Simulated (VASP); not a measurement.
# YPd3 (Pm-3m) in VASP: relaxation of the atoms with r2SCAN

Aim: the relaxation of the atoms of YPd3 with r2SCAN.

Program: VASP 6.6.1. These are calculated values, not measurements. Logs are shortened: lines on timing, memory, paths and dates and some standing lists are left out, and cuts for length are marked.

## 1. The cell of the first run

It takes space group Pm-3m (No. 221, cubic). The conventional cell has a = 4.013 Å, b = 4.013 Å, c = 4.013 Å, α = 90.00°, β = 90.00°, γ = 90.00°. Within 3.7 Å of Y (site symmetry m-3m) lie 12 Pd at 2.84 Å. Pd (site symmetry 4/mmm) has 4 Y at 2.84 Å and 8 Pd at 2.84 Å within 3.7 Å.

## 2. Relaxation of the atoms, r2SCAN

The input, POSCAR:

```
YPd3
1.0
    4.0128003700      0.0000000000      0.0000000000
    0.0000000000      4.0128003700      0.0000000000
    0.0000000000      0.0000000000      4.0128003700
Y Pd
1 3
Direct
    0.0000000000      0.0000000000      0.0000000000
    0.0000000000      0.5000000000      0.5000000000
    0.5000000000      0.0000000000      0.5000000000
    0.5000000000      0.5000000000      0.0000000000
```

The input, INCAR.step1:

```
  PREC = Accurate
  ENCUT = 520
  ISMEAR = -1
  SIGMA = 0.1
  LREAL = False
  LASPH = True
  NELM = 100
  GGA = PE
  ALGO = Normal
  EDIFF = 1E-4
  LWAVE = True
  LCHARG = False
```

The input, INCAR.step2:

```
  PREC = Accurate
  ENCUT = 520
  EDIFF = 1E-7
  ISMEAR = -1
  SIGMA = 0.1
  LREAL = False
  LASPH = True
  NELM = 100
  ALGO = Normal
  ISIF = 2
  LWAVE = False
  LCHARG = False
  METAGGA = R2SCAN
  LMIXTAU = True
  IBRION = 2
  NSW = 50
  EDIFFG = -0.01
  ISTART = 1
```

The input, KPOINTS:

```
Automatic mesh
0
Gamma
  8 8 8
```

Potentials or basis: VASP PAW PBE potentials, release 64 (Y_sv, Pd).

Launch:

```bash
cat potpaw_PBE.64/Y_sv/POTCAR potpaw_PBE.64/Pd/POTCAR > POTCAR
cp INCAR.step1 INCAR
mpirun -np 1 vasp_std > vasp.out
cp INCAR.step2 INCAR
mpirun -np 1 vasp_std > vasp.out
```

OUTCAR:

```text
PREC = Accurate
   ENCUT = 520
   EDIFF = 1E-7
   ISMEAR = -1
   LREAL = False
   LASPH = True
   NELM = 100
   ISIF = 2
   METAGGA = R2SCAN
   IBRION = 2
   NSW = 50
   EDIFFG = -0.01
   ISTART = 1

 ion  position               nearest neighbor table
   1  0.000  0.000  0.000-   2 2.84   3 2.84   4 2.84   2 2.84   3 2.84   2 2.84   4 2.84   2 2.84
                             3 2.84   4 2.84   3 2.84   4 2.84
   2  0.000  0.500  0.500-   1 2.84   3 2.84   4 2.84   1 2.84   4 2.84   1 2.84   3 2.84   1 2.84
                             3 2.84   4 2.84   4 2.84   3 2.84
   3  0.500  0.000  0.500-   1 2.84   2 2.84   4 2.84   1 2.84   4 2.84   2 2.84   4 2.84   4 2.84
                             1 2.84   2 2.84   1 2.84   2 2.84
   4  0.500  0.500  0.000-   1 2.84   2 2.84   3 2.84   2 2.84   3 2.84   1 2.84   3 2.84   3 2.84
                             1 2.84   2 2.84   2 2.84   1 2.84

  LATTYP: Found a simple cubic cell.
 ALAT       =     4.0128003700

  Lattice vectors:

 A1 = (   4.0128003700,   0.0000000000,   0.0000000000)
 A2 = (   0.0000000000,   4.0128003700,   0.0000000000)
 A3 = (   0.0000000000,   0.0000000000,   4.0128003700)

Analysis of symmetry for initial positions (statically):
=====================================================================
 Subroutine PRICEL returns:
 Original cell was already a primitive cell.

 Routine SETGRP: Setting up the symmetry group for a
 simple cubic supercell.

 Subroutine GETGRP returns: Found 48 space group operations
 (whereof 48 operations were pure point group operations)
 out of a pool of 48 trial point group operations.

The static configuration has the point symmetry O_h .

Analysis of symmetry for dynamics (positions and initial velocities):
=====================================================================
 Subroutine PRICEL returns:
 Original cell was already a primitive cell.

 Routine SETGRP: Setting up the symmetry group for a
 simple cubic supercell.

 Subroutine GETGRP returns: Found 48 space group operations
 (whereof 48 operations were pure point group operations)
 out of a pool of 48 trial point group operations.

The dynamic configuration has the point symmetry O_h .

 Subroutine INISYM returns: Found 48 space group operations
 (whereof 48 operations are pure point group operations),
 and found     1 'primitive' translations

----------------------------------------------------------------------------------------

[... 93 lines left out ...]
   LASPH  =      T    aspherical Exc in radial PAW
   ENCUT  =  520.0 eV  38.22 Ry    6.18 a.u.   7.46  7.46  7.46*2*pi/ulx,y,z
   NELM   =    100;   NELMIN=  2; NELMDL=  0     # of ELM steps
   EDIFF  = 0.1E-06   stopping-criterion for ELM
   LREAL  =      F    real-space projection
   EDIFFG = -.1E-01   stopping-criterion for IOM
   NSW    =     50    number of steps for IOM
   IBRION =      2    ionic relax: 0-MD 1-quasi-New 2-CG
   NFREE  =      1    steps in history (QN), initial steepest desc. (CG)
   ISIF   =      2    stress and relaxation
   ISYM   =      2    0-nonsym 1-usesym 2-fastsym
   POTIM  = 0.5000    time-step for ionic-motion
   TEBEG  =    0.0;   TEEND  =   0.0 temperature during run
   PSTRESS=    0.0 pullay stress
   NELECT =      41.0000    total number of electrons
   NUPDOWN=      -1.0000    fix difference up-down
   EMIN   =  10.00;   EMAX   =-10.00  energy-range for DOS
   EFERMI =   0.00;   METHOD = LEGACY
   ISMEAR =    -1;   SIGMA  =   0.10  broadening in eV -4-tet -1-fermi 0-gaus
   EFERMI_NEDOS =   21; number of points for ismear=-14 and -15
   IALGO  =     38    algorithm
   IMIX   =      4    mixing-type and parameters
     AMIX     =   0.40;   BMIX     =  1.00
     AMIX_MAG =   1.60;   BMIX_MAG =  1.00
  volume/ion in A,a.u.               =      16.15       109.01
  Fermi-wavevector in a.u.,A,eV,Ry     =   1.406766  2.658402 26.925805  1.978991
  Thomas-Fermi vector in A             =   2.529093
   LORBIT       =      0    0 simple, 1 ext, 2 COOP (PROOUT), +10 PAW based schemes
   METAGGA = R2SCAN    functional components
   LHFCALC =     F    Hartree Fock is set to
   AEXX    =    0.0000 exact exchange contribution
   IVDW    =     0    specifies the selected vdW correction
   LEPSILON=     F    determine dielectric tensor
   LRPA    =     F    only Hartree local field effects (RPA)
 conjugate gradient relaxation of ions
 non-spin polarized calculation
  energy-cutoff  :      520.00
  volume of cell :       64.62
 maximum number of plane-waves:      1763
 NGX is ok and might be reduce to    30
   NGX = 15   NGY = 15   NGZ = 15

 number of electron      40.9999972 magnetization

 Free energy of the ion-electron system (eV)
  ---------------------------------------------------
  ext. energy  EPLUGINS =         0.00000000
  ---------------------------------------------------
  free energy    TOTEN  =       -92.61023563 eV

  energy without entropy =      -92.55974231  energy(sigma->0) =      -92.58498897

 E-fermi :   8.4377     XC(G=0): -13.5468

 val. band max:        8.3943062084   @ k =   0.5000   0.0000   0.0000
 cond. band min:       8.5230931547   @ k =   0.5000   0.5000   0.3750
 fundamental gap:      0.1287869463
 Fermi energy:         8.4377037499

 k-point     1 :       0.0000    0.0000    0.0000
  band No.  band energies     occupation
      1     -34.7438      2.00000
      2     -14.1581      2.00000
      3     -14.1581      2.00000
      4     -14.1581      2.00000
      5       1.7546      2.00000
      6       3.0848      2.00000
[... 637 lines left out ...]
     23      10.8388      0.00000
     24      11.6908      0.00000

 [... further k-points ...]
[... 5 lines left out ...]
  --------------------------------------------------------------------------------------
  -------------------------------------------------------------------------------------
  Total        4.1575552      4.1575552      4.1575552      0.0000000      0.0000000     -0.0000000
  in kB      103.0874844    103.0874844    103.0874844      0.0000000      0.0000000     -0.0000000
  external PRESSURE =     103.0874844 kB  Pullay stress =       0.0000000 kB

 VOLUME and BASIS-vectors are now :
 -----------------------------------------------------------------------------
  energy-cutoff  :      520.00
  volume of cell :       64.62
      direct lattice vectors                 reciprocal lattice vectors
     4.012800370  0.000000000  0.000000000     0.249202529  0.000000000  0.000000000
     0.000000000  4.012800370  0.000000000     0.000000000  0.249202529  0.000000000
     0.000000000  0.000000000  4.012800370     0.000000000  0.000000000  0.249202529

 POSITION                                       TOTAL-FORCE (eV/Angst)
 -----------------------------------------------------------------------------------
      0.00000      0.00000      0.00000         0.000000      0.000000      0.000000
      0.00000      2.00640      2.00640         0.000000      0.000000      0.000000
      2.00640      0.00000      2.00640         0.000000      0.000000      0.000000
      2.00640      2.00640      0.00000         0.000000      0.000000      0.000000
 -----------------------------------------------------------------------------------
    total drift:                                0.000000      0.000000     -0.000000

  FREE ENERGIE OF THE ION-ELECTRON SYSTEM (eV)
  ---------------------------------------------------
  free  energy   TOTEN  =       -92.6102356306 eV

  energy  without entropy=      -92.5597423060  energy(sigma->0) =      -92.58498897

 reached required accuracy - stopping structural energy minimisation
```

OUTCAR.step1:

```text
PREC = Accurate
   ENCUT = 520
   ISMEAR = -1
   LREAL = False
   LASPH = True
   NELM = 100
[... 879 lines left out ...]
      0.00000      2.00640      2.00640         0.000000      0.000000      0.000000
      2.00640      0.00000      2.00640         0.000000      0.000000      0.000000
      2.00640      2.00640      0.00000         0.000000      0.000000      0.000000
 -----------------------------------------------------------------------------------
    total drift:                                0.000000      0.000000     -0.000000

  FREE ENERGIE OF THE ION-ELECTRON SYSTEM (eV)
  ---------------------------------------------------
  free  energy   TOTEN  =       -25.3572114404 eV

  energy  without entropy=      -25.2983673793  energy(sigma->0) =      -25.32778941
```

It took 5.7 min on 1 thread of Intel Xeon Platinum 8488C (Sapphire Rapids), shared host; peak memory 0.21 GiB.

What came out:

```yaml
Free_energy: -92.6102 eV
Pressure_after_relaxing: 10.3 GPa
Band_gap_on_the_k_mesh: zero (an odd number of electrons rules out a gap without spin polarisation)
```

Final structure:
```
Y Pd
1.0
     4.01280    0.00000    0.00000
     0.00000    4.01280    0.00000
     0.00000    0.00000    4.01280
Y Pd
1 3
Cartesian
  0.0000 0.0000 0.0000
  0.0000 2.0064 2.0064
  2.0064 0.0000 2.0064
  2.0064 2.0064 0.0000
```

Caveat: the relaxation stopped at its first step, so nothing moved; the PAW data sets were made with another functional, which shifts forces and pressure a little.

The gap in the log of VASP goes by the Fermi energy; the results here count the filled bands.